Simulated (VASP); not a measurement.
# LaAgO3 in VASP: further runs

LaAgO3 is run at these levels: PBEsol; tasks: single point.

All numbers are computed with VASP 6.6.1; they aren't measurements. Logs are shortened: lines on timing, memory, paths and dates and some standing lists are left out, and cuts for length are marked.

### Step 1. The cell of the first run

The structure is cubic, space group Pm-3m (No. 221). Conventional cell: a = 4.108 Å, b = 4.108 Å, c = 4.108 Å, α = 90.00°, β = 90.00°, γ = 90.00°. La (site symmetry m-3m) has 12 O at 2.91 Å and 8 Ag at 3.56 Å within 3.8 Å. Ag (site symmetry m-3m) has 6 O at 2.05 Å within 2.7 Å. Within 2.7 Å of O (site symmetry 4/mmm) lie 2 Ag at 2.05 Å.

### Step 2. Single point, PBEsol

INCAR reads:

```
  ALGO = Normal
  EDIFF = 1E-6
  ENCUT = 520
  GGA = PS
  ISIF = 2
  ISMEAR = 1
  LASPH = True
  LCHARG = False
  LREAL = False
  LWAVE = False
  NBANDS = 28
  NELM = 60
  PREC = Accurate
  SIGMA = 0.1
```

KPOINTS reads:

```
k-points
0
Gamma
  9 9 9
```

POSCAR reads:

```
LaAgO3
1.0
    4.1084440000      0.0000000000      0.0000000000
    0.0000000000      4.1084440000      0.0000000000
    0.0000000000      0.0000000000      4.1084440000
La Ag O
1 1 3
Direct
    0.5000000000      0.5000000000      0.5000000000
    0.0000000000      0.0000000000      0.0000000000
    0.5000000000      0.0000000000      0.0000000000
    0.0000000000      0.5000000000      0.0000000000
    0.0000000000      0.0000000000      0.5000000000
```

Potentials or basis: VASP PAW PBE potentials, release 64 (La, Ag, O).

Started as:

```sh
$ cat potpaw_PBE.64/La/POTCAR potpaw_PBE.64/Ag/POTCAR potpaw_PBE.64/O/POTCAR > POTCAR
$ mpirun -np 1 vasp_std > vasp.out
```

OUTCAR:

```text
EDIFF = 1E-6
   ENCUT = 520
   GGA = PS
   ISIF = 2
   ISMEAR = 1
   LASPH = True
   LREAL = False
   NELM = 60
   PREC = Accurate

 ion  position               nearest neighbor table
   1  0.500  0.500  0.500-   2 3.56   2 3.56   2 3.56   2 3.56   2 3.56   2 3.56   2 3.56   2 3.56

   2  0.000  0.000  0.000-   3 2.05   4 2.05   5 2.05   5 2.05   4 2.05   3 2.05   1 3.56   1 3.56
                             1 3.56   1 3.56   1 3.56   1 3.56   1 3.56   1 3.56
   3  0.500  0.000  0.000-   2 2.05   2 2.05
   4  0.000  0.500  0.000-   2 2.05   2 2.05
   5  0.000  0.000  0.500-   2 2.05   2 2.05

  LATTYP: Found a simple cubic cell.
 ALAT       =     4.1084440000

  Lattice vectors:

 A1 = (   4.1084440000,   0.0000000000,   0.0000000000)
 A2 = (   0.0000000000,   4.1084440000,   0.0000000000)
 A3 = (   0.0000000000,   0.0000000000,   4.1084440000)

Analysis of symmetry for initial positions (statically):
=====================================================================
 Subroutine PRICEL returns:
 Original cell was already a primitive cell.

 Routine SETGRP: Setting up the symmetry group for a
 simple cubic supercell.

 Subroutine GETGRP returns: Found 48 space group operations
 (whereof 48 operations were pure point group operations)
 out of a pool of 48 trial point group operations.

The static configuration has the point symmetry O_h .

Analysis of symmetry for dynamics (positions and initial velocities):
=====================================================================
 Subroutine PRICEL returns:
 Original cell was already a primitive cell.

 Routine SETGRP: Setting up the symmetry group for a
 simple cubic supercell.

 Subroutine GETGRP returns: Found 48 space group operations
 (whereof 48 operations were pure point group operations)
 out of a pool of 48 trial point group operations.

The dynamic configuration has the point symmetry O_h .

 Subroutine INISYM returns: Found 48 space group operations
 (whereof 48 operations are pure point group operations),
 and found     1 'primitive' translations

----------------------------------------------------------------------------------------

                                     Primitive cell

  volume of cell :      69.3477

  direct lattice vectors                    reciprocal lattice vectors
     4.108444000  0.000000000  0.000000000     0.243401151  0.000000000  0.000000000
     0.000000000  4.108444000  0.000000000     0.000000000  0.243401151  0.000000000
     0.000000000  0.000000000  4.108444000     0.000000000  0.000000000  0.243401151

  length of vectors
     4.108444000  4.108444000  4.108444000     0.243401151  0.243401151  0.243401151

  position of ions in fractional coordinates (direct lattice)
     0.500000000  0.500000000  0.500000000
     0.000000000  0.000000000  0.000000000
     0.500000000  0.000000000  0.000000000
     0.000000000  0.500000000  0.000000000
     0.000000000  0.000000000  0.500000000

  ion indices of the primitive-cell ions
   primitive index   ion index
                 1           1
                 2           2
                 3           3
                 4           4
                 5           5

----------------------------------------------------------------------------------------

 KPOINTS: k-points

Automatic generation of k-mesh.
 Grid dimensions read from file:
 generate k-points for:    9    9    9

 Generating k-lattice:

  Cartesian coordinates                     Fractional coordinates (reciprocal lattice)
     0.027044572  0.000000000  0.000000000     0.111111111  0.000000000  0.000000000
     0.000000000  0.027044572  0.000000000     0.000000000  0.111111111  0.000000000
     0.000000000  0.000000000  0.027044572     0.000000000  0.000000000  0.111111111

  Length of vectors
     0.027044572  0.027044572  0.027044572

  Shift w.r.t. Gamma in fractional coordinates (k-lattice)
     0.000000000  0.000000000  0.000000000

 Subroutine IBZKPT returns following result:
 ===========================================

 Found     35 irreducible k-points:

 Following reciprocal coordinates:
            Coordinates               Weight
  0.000000  0.000000  0.000000      1.000000
  0.111111  0.000000  0.000000      6.000000
  0.222222  0.000000  0.000000      6.000000
  0.333333  0.000000  0.000000      6.000000
  0.444444  0.000000  0.000000      6.000000
  0.111111  0.111111  0.000000     12.000000
[... 16 lines left out ...]
  0.333333  0.333333  0.111111     24.000000
  0.444444  0.333333  0.111111     48.000000
 [... further k-points ...]
   k-points           NKPTS =     35   k-points in BZ     NKDIM =     35   number of bands    NBANDS=     28
   number of dos      NEDOS =    301   number of ions     NIONS =      5
   total plane-waves  NPLWV =  32768
   dimension x,y,z NGX =    32 NGY =   32 NGZ =   32
   dimension x,y,z NGXF=    64 NGYF=   64 NGZF=   64
   ions per type =               1   1   3
   NGX,Y,Z   is equivalent  to a cutoff of  12.95, 12.95, 12.95 a.u.
   NGXF,Y,Z  is equivalent  to a cutoff of  25.90, 25.90, 25.90 a.u.
 SYSTEM =  unknown system
   PREC   = accura    normal or accurate (medium, high low for compatibility)
   ISTART =      0    job   : 0-new  1-cont  2-samecut
   ICHARG =      2    charge: 1-file 2-atom 10-const
   ISPIN  =      1    spin polarized calculation?
   LNONCOLLINEAR =      F non collinear calculations
   LSORBIT =      F    spin-orbit coupling
   LASPH  =      T    aspherical Exc in radial PAW
   ENCUT  =  520.0 eV  38.22 Ry    6.18 a.u.   7.64  7.64  7.64*2*pi/ulx,y,z
   NELM   =     60;   NELMIN=  2; NELMDL= -5     # of ELM steps
   EDIFF  = 0.1E-05   stopping-criterion for ELM
   LREAL  =      F    real-space projection
   EDIFFG = 0.1E-04   stopping-criterion for IOM
   NSW    =      0    number of steps for IOM
   IBRION =     -1    ionic relax: 0-MD 1-quasi-New 2-CG
   NFREE  =      0    steps in history (QN), initial steepest desc. (CG)
   ISIF   =      2    stress and relaxation
   ISYM   =      2    0-nonsym 1-usesym 2-fastsym
   POTIM  = 0.5000    time-step for ionic-motion
   TEBEG  =    0.0;   TEEND  =   0.0 temperature during run
   PSTRESS=    0.0 pullay stress
   NELECT =      40.0000    total number of electrons
   NUPDOWN=      -1.0000    fix difference up-down
   EMIN   =  10.00;   EMAX   =-10.00  energy-range for DOS
   EFERMI =   0.00;   METHOD = LEGACY
   ISMEAR =     1;   SIGMA  =   0.10  broadening in eV -4-tet -1-fermi 0-gaus
   EFERMI_NEDOS =   21; number of points for ismear=-14 and -15
   IALGO  =     38    algorithm
   IMIX   =      4    mixing-type and parameters
     AMIX     =   0.40;   BMIX     =  1.00
     AMIX_MAG =   1.60;   BMIX_MAG =  1.00
  volume/ion in A,a.u.               =      13.87        93.60
  Fermi-wavevector in a.u.,A,eV,Ry     =   1.362754  2.575232 25.267358  1.857098
  Thomas-Fermi vector in A             =   2.489216
   LORBIT       =      0    0 simple, 1 ext, 2 COOP (PROOUT), +10 PAW based schemes
   GGA     = PS    functional components
   LHFCALC =     F    Hartree Fock is set to
   AEXX    =    0.0000 exact exchange contribution
   IVDW    =     0    specifies the selected vdW correction
   LEPSILON=     F    determine dielectric tensor
   LRPA    =     F    only Hartree local field effects (RPA)
 non-spin polarized calculation
 Methfessel and Paxton  Order N= 1 SIGMA  =   0.10
  energy-cutoff  :      520.00
  volume of cell :       69.35
 maximum number of plane-waves:      1881
 NGX is ok and might be reduce to    32
   NGX = 15   NGY = 15   NGZ = 15

 number of electron      40.0000019 magnetization

 Free energy of the ion-electron system (eV)
  ---------------------------------------------------
  ext. energy  EPLUGINS =         0.00000000
  ---------------------------------------------------
  free energy    TOTEN  =       -32.13570735 eV

  energy without entropy =      -32.13403016  energy(sigma->0) =      -32.13514829

 E-fermi :   7.2793     XC(G=0): -11.4198

 val. band max:        7.2718825104   @ k =   0.2222   0.2222   0.0000
 cond. band min:       7.3547764605   @ k =   0.4444   0.1111   0.0000
 fundamental gap:      0.0828939501
 Fermi energy:         7.2792933003

 k-point     1 :       0.0000    0.0000    0.0000
  band No.  band energies     occupation
      1     -25.4667      2.00000
      2     -11.1392      2.00000
      3     -10.2272      2.00000
      4     -10.2272      2.00000
      5      -8.9346      2.00000
      6      -8.9346      2.00000
[... 20 lines left out ...]
     27       9.4873      0.00000
     28       9.6230      0.00000

 k-point     2 :       0.1111    0.0000    0.0000
  band No.  band energies     occupation
      1     -25.4635      2.00000
      2     -11.1618      2.00000
      3     -10.2653      2.00000
      4     -10.2237      2.00000
      5      -8.9286      2.00000
      6      -8.9286      2.00000
[... 20 lines left out ...]
     27       9.5744      0.00000
     28       9.6016      0.00000

 k-point     3 :       0.2222    0.0000    0.0000
  band No.  band energies     occupation
      1     -25.4555      2.00000
      2     -11.2447      2.00000
      3     -10.2910      2.00000
      4     -10.2148      2.00000
      5      -8.9134      2.00000
      6      -8.9134      2.00000
[... 20 lines left out ...]
     27       9.5693      0.00000
     28       9.5693      0.00000

 k-point     4 :       0.3333    0.0000    0.0000
  band No.  band energies     occupation
      1     -25.4464      2.00000
      2     -11.3666      2.00000
      3     -10.2437      2.00000
      4     -10.2049      2.00000
      5      -8.8960      2.00000
      6      -8.8960      2.00000
[... 578 lines left out ...]
     27       9.4267      0.00000
     28       9.5131      0.00000

 k-point    23 :       0.3333    0.3333    0.1111
  band No.  band energies     occupation
      1     -25.4254      2.00000
      2     -11.0475      2.00000
      3     -10.5507      2.00000
      4     -10.2314      2.00000
      5      -8.9034      2.00000
      6      -8.6616      2.00000
[... 20 lines left out ...]
     27       9.4114      0.00000
     28       9.5064      0.00000

 k-point    24 :       0.4444    0.3333    0.1111
  band No.  band energies     occupation
      1     -25.4200      2.00000
      2     -10.9843      2.00000
      3     -10.5555      2.00000
      4     -10.2729      2.00000
      5      -8.9082      2.00000
      6      -8.6197      2.00000
[... 20 lines left out ...]
     27       9.4097      0.00000
     28       9.4716      0.00000

 [... further k-points ...]
[... 5 lines left out ...]
  --------------------------------------------------------------------------------------
  -------------------------------------------------------------------------------------
  Total       -3.5687691     -3.5687691     -3.5687691     -0.0000000      0.0000000      0.0000000
  in kB      -82.4511887    -82.4511887    -82.4511887     -0.0000000      0.0000000      0.0000000
  external PRESSURE =     -82.4511887 kB  Pullay stress =       0.0000000 kB

 VOLUME and BASIS-vectors are now :
 -----------------------------------------------------------------------------
  energy-cutoff  :      520.00
  volume of cell :       69.35
      direct lattice vectors                 reciprocal lattice vectors
     4.108444000  0.000000000  0.000000000     0.243401151  0.000000000  0.000000000
     0.000000000  4.108444000  0.000000000     0.000000000  0.243401151  0.000000000
     0.000000000  0.000000000  4.108444000     0.000000000  0.000000000  0.243401151

 POSITION                                       TOTAL-FORCE (eV/Angst)
 -----------------------------------------------------------------------------------
      2.05422      2.05422      2.05422         0.000000      0.000000      0.000000
      0.00000      0.00000      0.00000         0.000000      0.000000      0.000000
      2.05422      0.00000      0.00000         0.000000      0.000000      0.000000
      0.00000      2.05422      0.00000         0.000000      0.000000      0.000000
      0.00000      0.00000      2.05422         0.000000      0.000000      0.000000
 -----------------------------------------------------------------------------------
    total drift:                                0.000000      0.000000     -0.000000

  FREE ENERGIE OF THE ION-ELECTRON SYSTEM (eV)
  ---------------------------------------------------
  free  energy   TOTEN  =       -32.1357073487 eV

  energy  without entropy=      -32.1340301621  energy(sigma->0) =      -32.13514829
```

It took 62 s on 1 thread of Oxide Virtual Turin-like, shared host; peak memory 0.2 GiB.

Results:

- Free energy: -32.1357 eV
- Pressure: -8.2 GPa
- Band gap on the k mesh: zero (bands 20 and 21 overlap by 3.86 eV)

Caveat: the cell stands under tension; the PAW data sets were made with another functional, which shifts forces and pressure a little; spin-orbit coupling is left out, which moves the levels of the heavy elements.

(Continued in part 2 of 2.)

The gap in the log of VASP goes by the Fermi energy; the results here count the filled bands.